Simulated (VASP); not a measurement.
**MoSeS (database structure): a PBE single-point calculation in VASP**

INCAR

```
LASPH = .TRUE.
SIGMA = 0.02
GGA = PE
NBANDS = 35
LCHARG = .TRUE.
ISIF = 2
LREAL = .FALSE.
LWAVE = .FALSE.
ISMEAR = -1
PREC = Accurate
NELM = 120
LELF = .TRUE.
NSW = 0
ENCUT = 520
IBRION = -1
EDIFF = 1E-7
```

KPOINTS

```
KPOINTS created by Atomic Simulation Environment
0
Gamma
12 12 2
0 0 0
```

KPOINTS_OPT

```
special points
7
Reciprocal
0.0000000000 0.0000000000 0.0000000000 1
0.5000000000 0.0000000000 0.0000000000 1
0.3333333333 0.3333333333 0.0000000000 1
0.0000000000 0.0000000000 0.5000000000 1
0.5000000000 0.0000000000 0.5000000000 1
0.3333333333 0.3333333333 0.5000000000 1
0.3333330000 0.3333330000 -0.0078120000 1
```

POSCAR

```
Mo Se S
 1.0000000000000000
     3.2364734350287687   -0.0000000000000000    0.0000000000000000
    -1.6182367175143844    2.8028682134083982   -0.0000000000000000
     0.0000000000000000    0.0000000000000000   12.7674003527550859
 Mo  Se  S
   2   2   2
Cartesian
 -0.0000000000000000  1.8685788089389321  0.6469929539639311
  1.6182367175143844  0.9342894044694657  7.0372940429047732
  0.0000000000000000  1.8685788089389321  8.7185095932867878
 -0.0000000000000000  1.8685788089389321  5.3560943081344004
  1.6182367175143844  0.9342894044694657 -0.8893162525911477
  1.6182367175143844  0.9342894044694657  2.1832944995605055
```

VASP ran with the recommended PBE PAW datasets (52 valence electrons in the cell).

Command

```
mpirun -np 1 vasp_std
```

From OUTCAR

```
k-points           NKPTS =     38   k-points in BZ     NKDIM =     38   number of bands    NBANDS=     35

   NELECT =      52.0000    total number of electrons

   dimension x,y,z NGX =    24 NGY =   24 NGZ =   96
   dimension x,y,z NGXF=    48 NGYF=   48 NGZF=  192

  energy-cutoff  :      520.00
  volume of cell :      115.82
      direct lattice vectors                 reciprocal lattice vectors
     3.236473435  0.000000000  0.000000000     0.308978281  0.178388694  0.000000000
    -1.618236718  2.802868213  0.000000000     0.000000000  0.356777388  0.000000000
     0.000000000  0.000000000 12.767400353     0.000000000  0.000000000  0.078324481

 k-points in reciprocal lattice and weights: KPOINTS created by Atomic Simulation Env
   0.00000000  0.00000000  0.00000000       0.003
   0.08333333  0.00000000  0.00000000       0.021
   0.16666667  0.00000000  0.00000000       0.021
   0.25000000  0.00000000  0.00000000       0.021
   0.33333333  0.00000000  0.00000000       0.021
   0.41666667  0.00000000  0.00000000       0.021
   0.50000000  0.00000000  0.00000000       0.010
   0.08333333  0.08333333  0.00000000       0.021
   ...

 E-fermi :   7.0206

 k-point     1 :       0.0000    0.0000    0.0000
  band No.  band energies     occupation
      1     -54.9921      2.00000
      2     -54.2084      2.00000
      3     -29.1000      2.00000
      4     -28.9587      2.00000
      5     -28.9587      2.00000
      6     -28.4093      2.00000
      7     -28.1640      2.00000
      8     -28.1640      2.00000
      9      -8.1423      2.00000
     10      -7.8469      2.00000
     11      -7.0212      2.00000
     12      -6.6123      2.00000
     13       0.0847      2.00000
     14       1.2055      2.00000
     15       3.1572      2.00000
     16       3.1572      2.00000
     17       3.4238      2.00000
     18       4.2568      2.00000
     19       4.2568      2.00000
     20       4.4927      2.00000
     21       4.4927      2.00000
     22       5.5249      2.00000
     23       5.5249      2.00000
     24       5.6764      2.00000
     25       5.6860      2.00000
     26       6.7248      2.00000
     27       8.5399      0.00000
     28       8.5399      0.00000
     29       8.8392      0.00000
     30       8.8392      0.00000
     31       9.6100      0.00000
     32       9.6100      0.00000
     33       9.8393      0.00000
     34       9.8393      0.00000
     35      11.8117      0.00000

 k-point     2 :       0.0833    0.0000    0.0000
  band No.  band energies     occupation
      1     -54.9900      2.00000
      2     -54.2064      2.00000
      3     -29.0959      2.00000
      4     -28.9804      2.00000
      5     -28.9637      2.00000
      6     -28.4048      2.00000
      7     -28.1854      2.00000
      8     -28.1689      2.00000
      9      -8.0445      2.00000
     10      -7.7458      2.00000
     11      -6.9649      2.00000
     12      -6.5733      2.00000
     13       0.1986      2.00000
     14       1.3258      2.00000
     15       2.9449      2.00000
     16       3.2125      2.00000
     17       3.2577      2.00000
     18       4.1040      2.00000
     19       4.1790      2.00000
     20       4.2316      2.00000
     21       4.5968      2.00000
     22       5.1854      2.00000
     23       5.3568      2.00000
     24       5.6958      2.00000
     25       5.9513      2.00000
     26       6.5500      2.00000
     27       8.4469      0.00000
     28       8.6684      0.00000
     29       8.7155      0.00000
     30       8.7251      0.00000
     31       9.3391      0.00000
     32       9.4267      0.00000
     33       9.6839      0.00000
     34       9.7580      0.00000
     35      12.2799      0.00000

 k-point     3 :       0.1667    0.0000    0.0000
  band No.  band energies     occupation
      1     -54.9845      2.00000
      2     -54.2009      2.00000
      3     -29.0844      2.00000
      4     -29.0391      2.00000
      5     -28.9771      2.00000
      6     -28.3925      2.00000
      7     -28.2436      2.00000
      8     -28.1822      2.00000
      9      -7.7666      2.00000
     10      -7.4562      2.00000
     11      -6.8053      2.00000
     12      -6.4611      2.00000
     13       0.4953      2.00000
     14       1.6302      2.00000
     15       2.4629      2.00000
     16       2.7689      2.00000
     17       3.5386      2.00000
     18       3.5879      2.00000
     19       3.7419      2.00000
     20       3.7461      2.00000
     21       4.8871      2.00000
     22       4.9096      2.00000
     23       4.9589      2.00000
     24       5.6313      2.00000
     25       5.8253      2.00000
     26       6.0769      2.00000
     27       8.2526      0.00000
     28       8.4422      0.00000
     29       8.4565      0.00000
     30       8.9118      0.00000
     31       9.1232      0.00000
     32       9.1540      0.00000
     33       9.3213      0.00000
     34      10.0846      0.00000
     35      13.2991      0.00000

 k-point     4 :       0.2500    0.0000    0.0000
  band No.  band energies     occupation
      1     -54.9770      2.00000
      2     -54.1933      2.00000
      3     -29.1185      2.00000
      4     -29.0687      2.00000
      5     -28.9955      2.00000
      6     -28.3758      2.00000
      7     -28.3221      2.00000
      8     -28.2003      2.00000
      9      -7.3561      2.00000
     10      -7.0210      2.00000
     11      -6.5746      2.00000
     12      -6.2886      2.00000
     13       0.7760      2.00000
     14       1.7660      2.00000
     15       2.1450      2.00000
     16       2.2534      2.00000
     17       2.8976      2.00000
     18       3.0621      2.00000
     19       3.3336      2.00000
     20       3.9366      2.00000
     21       4.5103      2.00000
     22       4.5730      2.00000
     23       5.2644      2.00000
     24       5.2937      2.00000
     25       5.3441      2.00000
     26       5.6395      2.00000
     27       7.9620      0.00000
     28       8.1794      0.00000
     29       8.6875      0.00000
     30       8.7720      0.00000
     31       8.9466      0.00000
     32       9.5292      0.00000
     33       9.5517      0.00000
     34      10.4029      0.00000
     35      13.8638      0.00000

 k-point     5 :       0.3333    0.0000    0.0000
  band No.  band energies     occupation
      1     -54.9695      2.00000
      2     -54.1857      2.00000
      3     -29.1968      2.00000
      4     -29.0529      2.00000
      5     -29.0138      2.00000
      6     -28.3996      2.00000
      7     -28.3589      2.00000
      8     -28.2184      2.00000
      9      -6.8993      2.00000
     10      -6.5201      2.00000
     11      -6.3348      2.00000
     12      -6.0785      2.00000
     13       0.6646      2.00000
     14       1.4711      2.00000
     15       1.7480      2.00000
     16       1.9091      2.00000
     17       2.3184      2.00000
     18       2.7559      2.00000
     19       2.9887      2.00000
     20       4.1308      2.00000
     21       4.2823      2.00000
     22       4.3444      2.00000
     23       4.8989      2.00000
     24       4.9788      2.00000
     25       5.4689      2.00000
     26       5.6953      2.00000
     27       8.0071      0.00000
     28       8.0865      0.00000
     29       8.7110      0.00000
     30       8.8017      0.00000
     31       9.0824      0.00000
     32       9.8654      0.00000
     33      10.0759      0.00000
     34      10.6241      0.00000
     35      13.2172      0.00000

 k-point     6 :       0.4167    0.0000    0.0000
  band No.  band energies     occupation
      1     -54.9640      2.00000
      2     -54.1802      2.00000
      3     -29.2536      2.00000
      4     -29.0414      2.00000
      5     -29.0271      2.00000
      6     -28.4558      2.00000
      7     -28.3466      2.00000
      8     -28.2315      2.00000
      9      -6.5249      2.00000
     10      -6.1608      2.00000
     11      -6.0888      2.00000
     12      -5.8848      2.00000
     13       0.3553      2.00000
     14       0.9151      2.00000
     15       1.3675      2.00000
     16       1.7336      2.00000
     17       1.8162      2.00000
     18       2.7403      2.00000
     19       2.7644      2.00000
     20       3.8836      2.00000
     21       4.1497      2.00000
     22       4.6088      2.00000
     23       4.6388      2.00000
     24       5.1128      2.00000
     25       5.6364      2.00000
     26       5.9632      2.00000
     27       7.9613      0.00000
     28       8.3505      0.00000
     29       8.6576      0.00000
     30       8.9308      0.00000
     31       9.3973      0.00000
     32      10.0342      0.00000
     33      10.4751      0.00000
     34      10.7439      0.00000
     35      12.2086      0.00000

 ...

  Total        1.5286719      1.5286719      2.6225350      0.0000000      0.0000000      0.0000000
  in kB       21.1469462     21.1469462     36.2789465      0.0000000      0.0000000      0.0000000
  external PRESSURE =      26.1909463 kB  Pullay stress =       0.0000000 kB

 POSITION                                       TOTAL-FORCE (eV/Angst)
 -----------------------------------------------------------------------------------
      0.00000      1.86858      0.64699         0.000000     -0.000000      0.001635
      1.61824      0.93429      7.03729         0.000000      0.000000     -0.000805
      0.00000      1.86858      8.71851        -0.000000      0.000000      0.241938
      0.00000      1.86858      5.35609        -0.000000      0.000000     -0.246127
      1.61824      0.93429     11.87808        -0.000000     -0.000000     -0.088366
      1.61824      0.93429      2.18329         0.000000     -0.000000      0.091725
 -----------------------------------------------------------------------------------
    total drift:                               -0.000000     -0.000000      0.000203

  FREE ENERGIE OF THE ION-ELECTRON SYSTEM (eV)
  ---------------------------------------------------
  free  energy   TOTEN  =       -41.6913674373 eV

  energy  without entropy=      -41.6913674355  energy(sigma->0) =      -41.69136744
```

```
gap between bands v and c : 0.62 eV
least direct gap          : 0.78 eV
pressure                  : 2.6 GPa
largest force             : 0.25 eV/Å
```

Band v is the last that the valence electrons fill when counted band by band, and c is the next.

The run took about 2.3 min on one core of a shared host (Intel Xeon Platinum 8488C) and held 0.35 GiB at most.
